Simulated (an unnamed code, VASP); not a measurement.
## LaMgCu2 in VASP and in the unnamed code

```
Cu La Mg
1.0
     4.58208    0.00000    0.00000
    -2.29104    3.96820    0.00000
     0.00000    0.00000    9.21500
Cu La Mg
4 2 2
Cartesian
  0.0000 2.6455 5.1921
  2.2910 1.3227 0.5846
  2.2910 1.3227 4.0229
  0.0000 2.6455 8.6304
  2.2910 1.3227 6.9113
  0.0000 2.6455 2.3038
  0.0000 0.0000 4.6075
  0.0000 0.0000 0.0000
```

Alike in both runs: task single point; functional r2SCAN; k mesh 6 × 6 × 2; occupations gaussian, width 0.1 eV; no spin polarisation.

|  | VASP | unnamed code |
| --- | --- | --- |
| version | VASP 6.6.1 | unnamed code |
| potentials or method | VASP PAW PBE potentials, release 64 (Cu, La, Mg) | scalar-relativistic, plane waves, PAW |
| plane-wave cutoff (eV) | 660 | 500 |
| valence electrons in the cell | 70 | 118 |

The unnamed code gave:

* gap on the k mesh at the Fermi level (eV): none
* pressure (GPa): -0.6
* traceless stress, the component that is largest in VASP (GPa): 0.23
* rms of the force components (eV/Å): 0.009

**Question.** Which values does VASP return?

**Answer.** gap on the k mesh at the Fermi level (eV): none; pressure (GPa): -0.7; traceless stress, the component that is largest in VASP (GPa): 0.24; rms of the force components (eV/Å): 0.008.

VASP's potentials were made for PBE, not for r2SCAN. Atom by atom the forces differ by 0.001 eV/Å (rms over components). A gap of «none» marks a metal or a gap that the smearing closes. VASP's potentials hold 70 valence electrons a cell and the unnamed code's 118, so a difference there can come from the potentials and not from the codes.

Neither program's run includes spin-orbit coupling.

Cost of the runs:

|  | VASP | unnamed code |
| --- | --- | --- |
| wall time | not given | 3.2 s |
| run on | 1 core | 8 threads |
| processor | Intel Xeon 8481C | Arm Neoverse V2 |
| launch command | `mpirun -np 1 vasp_std > vasp.out` | `dft run input.yaml --threads 8 --pin off --max-ram 14336MiB --backend cpu --events-out ev --progress --plain --runs-dir out` |

Each time is that of a single run on a shared host, so it is rough. A time includes anything else that the run computed. The unnamed code was a development build. These times show the scale of the cost.
